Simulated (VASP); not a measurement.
# Local probes of CsSnBr3

Aim: the field gradients that the nuclei of CsSnBr3 feel, by functional. The cell has space group Pm-3m, a computed entry that need not be the common form of this compound. The start is a computed cell from the Materials Project.

Main program and level: VASP 6.6.1; PBEsol; plane waves and PAW (Cs_sv, Sn_d, Br), in the first sound run; inputs show where later runs differ.

Report form: the programs' logs are mostly left out.

## (1) Set-up

It takes space group Pm-3m (No. 221, cubic). Conventional cell: a = 5.839 Å, b = 5.839 Å, c = 5.839 Å, α = 90.00°, β = 90.00°, γ = 90.00°. Nearest to Cs lie 12 Br at 4.13 Å. Sn has 6 Br at 2.92 Å nearest. Br has 2 Sn at 2.92 Å and 4 Cs at 4.13 Å nearest. Farther neighbours and most contacts between anions are not listed.

Coordinates:

```
Cs Sn Br
1.0
     5.83901    0.00000    0.00000
     0.00000    5.83901    0.00000
     0.00000    0.00000    5.83901
Cs Sn Br
1 1 3
Direct
  0.00000 0.00000 0.00000
  0.50000 0.50000 0.50000
  0.50000 0.00000 0.50000
  0.50000 0.50000 0.00000
  0.00000 0.50000 0.50000
```

## (2) Relaxation

The atoms are relaxed first inside the given cell, which is kept (ISIF = 2), since values at the nuclei depend on the positions.

The input, INCAR:

```
SYSTEM = CsSnBr3
PREC = Accurate
ENCUT = 400
EDIFF = 1E-06
NELM = 100
ISMEAR = 0
SIGMA = 0.05
LREAL = .FALSE.
ALGO = Normal
GGA = PS
NBANDS = 28
LWAVE = .FALSE.
LCHARG = .FALSE.
KPAR = 2
IBRION = 2
NSW = 60
ISIF = 2
EDIFFG = -0.01
```

The input, POSCAR:

```
CsSnBr3
1.0
    5.8390056100      0.0000000000      0.0000000000
    0.0000000000      5.8390056100      0.0000000000
    0.0000000000      0.0000000000      5.8390056100
Cs Sn Br
1 1 3
Direct
    0.0000000000      0.0000000000      0.0000000000
    0.5000000000      0.5000000000      0.5000000000
    0.5000000000      0.0000000000      0.5000000000
    0.5000000000      0.5000000000      0.0000000000
    0.0000000000      0.5000000000      0.5000000000
```

The input, KPOINTS:

```
Automatic mesh
0
Gamma
4 4 4
0 0 0
```

PAW data sets: Cs_sv, Sn_d and Br (PBE family, release 64).

On the command line:

```sh
mpirun -np 2 vasp_std
```

Elapsed: 36 s, on 2 MPI ranks of AMD EPYC 7R43, shared host; peak memory 0.44 GiB.

The PAW data sets were made with PBE, which is usual practice but a small mismatch for other functionals. The run keeps the 48 symmetry operations of its start, so it cannot find a distortion of lower symmetry.

The forces vanish from the start, and no atom moves.

Numbers from this step:

| Item | Value |
| --- | --- |
| free energy (TOTEN) | -16.74 eV |
| Fermi energy | 2.248 eV |
| pressure | -0.6483 GPa |

The forces stay under 1e-4 eV/Å.

## (3) Local probes at LDA

This step: LDA; plane waves and PAW (Cs_sv, Sn_d, Br) (VASP 6.6.1).

Field gradients probe the charge near the nuclei, so LASPH is on and the cutoff is at least 1.4 times the default of the data sets; this run is at LDA.

The input, INCAR:

```
SYSTEM = CsSnBr3
PREC = Accurate
ENCUT = 400
EDIFF = 1E-07
NELM = 100
ISMEAR = -1
SIGMA = 0.05
LREAL = .FALSE.
ALGO = Normal
GGA = CA
NBANDS = 28
LORBIT = 11
LWAVE = .FALSE.
LCHARG = .FALSE.
KPAR = 2
LEFG = .TRUE.
ICORELEVEL = 1
LASPH = .TRUE.
```

POSCAR is that of step 2.

The input, KPOINTS:

```
Automatic mesh
0
Gamma
5 5 5
0 0 0
```

On the command line:

```sh
mpirun -np 2 vasp_std
```

It took 30 s on 2 MPI ranks; peak memory 0.35 GiB.

The PAW data sets were made with PBE, though LDA sets exist; this is a small mismatch.

Numbers from this step:

```yaml
free_energy_toten: -17.93 eV
fermi_energy: 1.769 eV
pressure: -2.008 GPa
```

Ordered as |Vzz| ≥ |Vxx| ≥ |Vyy|, the program's way. Electric field gradients, by row:

```
atom  Vxx (V/Å²)  Vyy (V/Å²)  Vzz (V/Å²)  asymmetry
 Cs1           0           0           0          -
 Sn2           0           0           0          -
 Br3      -119.3      -119.3       238.6          0
 Br4      -119.3      -119.3       238.6          0
 Br5      -119.3      -119.3       238.6          0
```

The largest gradient is 238.6 V/Å², at Br3.

## (4) Changed settings

A run with a slip in its input follows, to show how it looks in the output.

Edit INCAR of step 3 so:

```diff
@@ -4,4 +4,3 @@
 EDIFF = 1E-07
-NELM = 100
-ISMEAR = -1
+NELM = 74
 SIGMA = 0.05
@@ -18 +17,2 @@
 LASPH = .TRUE.
+ISMEER = 0
```

POSCAR is that of step 3.

KPOINTS is that of step 3.

On the command line:

```sh
mpirun -np 2 vasp_std
```

Wall time 37 s (2 MPI ranks); peak memory 0.36 GiB.

The run ended without an error. Its largest |Vzz| is 238.564 V/Å², against 238.564 in the first run. The slip: misspelt tag. It isn't used below.

## (5) Local probes at PBE

This step: PBE; plane waves and PAW (Cs_sv, Sn_d, Br) (VASP 6.6.1).

Field gradients probe the charge near the nuclei, so LASPH is on and the cutoff is at least 1.4 times the default of the data sets; this run is at PBE.

Edit INCAR of step 4 so:

```diff
@@ -4,3 +4,4 @@
 EDIFF = 1E-07
-NELM = 74
+NELM = 100
+ISMEAR = -1
 SIGMA = 0.05
@@ -8,3 +9,3 @@
 ALGO = Normal
-GGA = CA
+GGA = PE
 NBANDS = 28
@@ -17,2 +18 @@
 LASPH = .TRUE.
-ISMEER = 0
```

POSCAR is that of step 4.

KPOINTS is that of step 4.

On the command line:

```sh
mpirun -np 2 vasp_std
```

It took 41 s on 2 MPI ranks; peak memory 0.44 GiB.

Numbers from this step:

| Item | Value |
| --- | --- |
| free energy (TOTEN) | -15.85 eV |
| Fermi energy | 2.186 eV |
| pressure | 0.4692 GPa |

Ordered as |Vzz| ≥ |Vxx| ≥ |Vyy|, the program's way. Electric field gradients, by row:

```
atom  Vxx (V/Å²)  Vyy (V/Å²)  Vzz (V/Å²)  asymmetry
 Cs1           0           0           0          -
 Sn2           0           0           0          -
 Br3      -120.1      -120.1       240.2          0
 Br4      -120.1      -120.1       240.2          0
 Br5      -120.1      -120.1       240.2          0
```

The largest gradient is 240.2 V/Å², at Br3.

The run ends at a pressure of 0.47 GPa.

## (6) Local probes at PBEsol

This step: PBEsol; plane waves and PAW (Cs_sv, Sn_d, Br) (VASP 6.6.1).

Field gradients probe the charge near the nuclei, so LASPH is on and the cutoff is at least 1.4 times the default of the data sets; this run is at PBEsol.

Edit INCAR of step 5 so:

```diff
@@ -9,3 +9,3 @@
 ALGO = Normal
-GGA = PE
+GGA = PS
 NBANDS = 28
```

POSCAR is that of step 5.

KPOINTS is that of step 5.

On the command line:

```sh
mpirun -np 2 vasp_std
```

Wall time 39 s (2 MPI ranks); peak memory 0.44 GiB.

This step gave:

- free energy (TOTEN): -16.82 eV
- Fermi energy: 2.013 eV
- pressure: -0.9190 GPa

Ordered as |Vzz| ≥ |Vxx| ≥ |Vyy|, the program's way. Electric field gradients, by row:

```
atom  Vxx (V/Å²)  Vyy (V/Å²)  Vzz (V/Å²)  asymmetry
 Cs1           0           0           0          -
 Sn2           0           0           0          -
 Br3      -122.1      -122.1       244.1          0
 Br4      -122.1      -122.1       244.1          0
 Br5      -122.1      -122.1       244.1          0
```

The largest gradient is 244.1 V/Å², at Br3.

The run ends at a pressure of -0.92 GPa.

## (7) Summary

This step: electric field gradients, LDA, PBE, PBEsol; plane waves and PAW (VASP 6.6.1).

This step runs nothing: it gathers the runs above.

Cost is wall time times ranks on a shared host. EFG, by row:

```
functional  Vzz Cs1 (V/Å²)  Vzz Sn2 (V/Å²)  Vzz Br3 (V/Å²)  cost (core minutes)
       LDA               0               0           238.6                    1
       PBE               0               0           240.2                 1.37
    PBEsol               0               0           244.1                  1.3
```

## (8) What came out

- LDA: largest |Vzz| 239 V/Å²
- PBE: largest |Vzz| 240 V/Å²
- PBEsol: largest |Vzz| 244 V/Å²

The largest field gradient is that at Br3, Vzz = 239 V/Å² at LDA, with an asymmetry of 0.00. On that site the functionals span 239 to 244 V/Å², at costs of 1 to 1.4 core minutes. For isotopes with a quadrupole moment, the coupling follows from Vzz times that moment. Not tabulated here, as repeats of values shown or as unfit to read for their mesh, reference level or band range: gaps (changed settings, local probes, relaxation); core levels (changed settings, local probes).

[Lines on the potential files, build, host, timing and source positions are cut from VASP's logs without a mark.]

[Logs are printed without paths, hosts, clocks, repeated set-up lines and the standing remarks that a program may print on its own settings, such as how far it seeks lower states.]

[Hosts, paths, dates, database ids (printed as entryN), source tags and the programs' standing remarks are cut or masked in the printed files.]
